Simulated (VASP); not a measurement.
Wanted: the native input for a VASP 6.6.1 run.

* Task: relaxation of cell and atoms
* Functional: PBE
* Potentials or basis: VASP PAW PBE potentials, release 64 (Ce, Rh_pv, As)
* Cutoff: 600 eV
* k mesh: 5 × 5 × 3
* Occupations: fermi-dirac, width 0.05 eV
* Spin: collinear spin, ferromagnetic start
* Starting moments: [1.0, 1.0, 0.6, 0.6, 0.6, 0.6, 0.0, 0.0, 0.0, 0.0] μB
* Further INCAR settings: ALGO = Normal; EDIFF = 1e-06; IBRION = 2; EDIFFG = -0.005; NSW = 40; ISIF = 3

The structure of CeAs2Rh2 lies in POSCAR:

```
CeAs2Rh2
1.0
    4.2956988500      0.0000000000      0.0000000000
    0.0000000000      4.2956988500      0.0000000000
    0.0000000000      0.0000000000      9.8758447800
Ce Rh As
2 4 4
Direct
    0.5000000000      0.0000000000      0.7458656500
    0.0000000000      0.5000000000      0.2541343500
    0.5000000000      0.0000000000      0.3817184900
    0.0000000000      0.5000000000      0.6182815100
    0.5000000000      0.5000000000      0.0000000000
    0.0000000000      0.0000000000      0.0000000000
    0.5000000000      0.0000000000      0.1367605500
    0.0000000000      0.5000000000      0.8632394500
    0.5000000000      0.5000000000      0.5000000000
    0.0000000000      0.0000000000      0.5000000000
```

The cell is a database's computed one.

The input as run:

INCAR

```
ALGO = Normal
EDIFF = 1E-6
EDIFFG = -0.005
ENCUT = 600
GGA = PE
IBRION = 2
ISIF = 3
ISMEAR = -1
ISPIN = 2
LASPH = T
LCHARG = F
LMAXMIX = 6
LORBIT = 11
LREAL = F
LWAVE = F
MAGMOM = 1 1 0.6 0.6 0.6 0.6 0 0 0 0
NELM = 150
NSW = 40
PREC = Accurate
SIGMA = 0.05
```

KPOINTS

```
k-points
0
Gamma
  5 5 3
```

Potentials or basis: VASP PAW PBE potentials, release 64 (Ce, Rh_pv, As).

Command:

```bash
$ cat potpaw_PBE.64/Ce/POTCAR potpaw_PBE.64/Rh_pv/POTCAR potpaw_PBE.64/As/POTCAR > POTCAR
$ mpirun -np 1 vasp_std > vasp.out
```

It gave:

* Relaxed volume: 18.32 Å³/atom
* Relaxed cell: a = 4.304 Å, b = 4.304 Å, c = 9.890 Å, α = 90.00°, β = 90.00°, γ = 90.00°
* Space group after relaxing (to 0.05 Å): P4/nmm (No. 129)
* Energy gained by relaxing: 0.3 meV/atom
* Ionic steps: 14
* Pressure after relaxing: 0.0 GPa
* Largest force after relaxing: 0.005 eV/Å
* Band gap on the k mesh: none (metal or under the smearing width)
* Net moment: 0.34 μB per cell
* Site moments: Ce +0.25; Rh -0.02, -0.06; As -0.01 μB
* Valence electrons inside the program's atomic spheres: Ce 9.57; Rh 14.03, 13.80; As 2.77, 2.82

Caveat: the magnetic or orbital state may not be the lowest; spin-orbit coupling is left out, which moves the levels of the heavy elements; without U or exact exchange the f levels are misplaced, which can shift volumes.

Wall time 36 min on 1 thread of Intel(R) Xeon(R) 6975P-C (Granite Rapids) (shared host), peak memory 0.58 GiB.
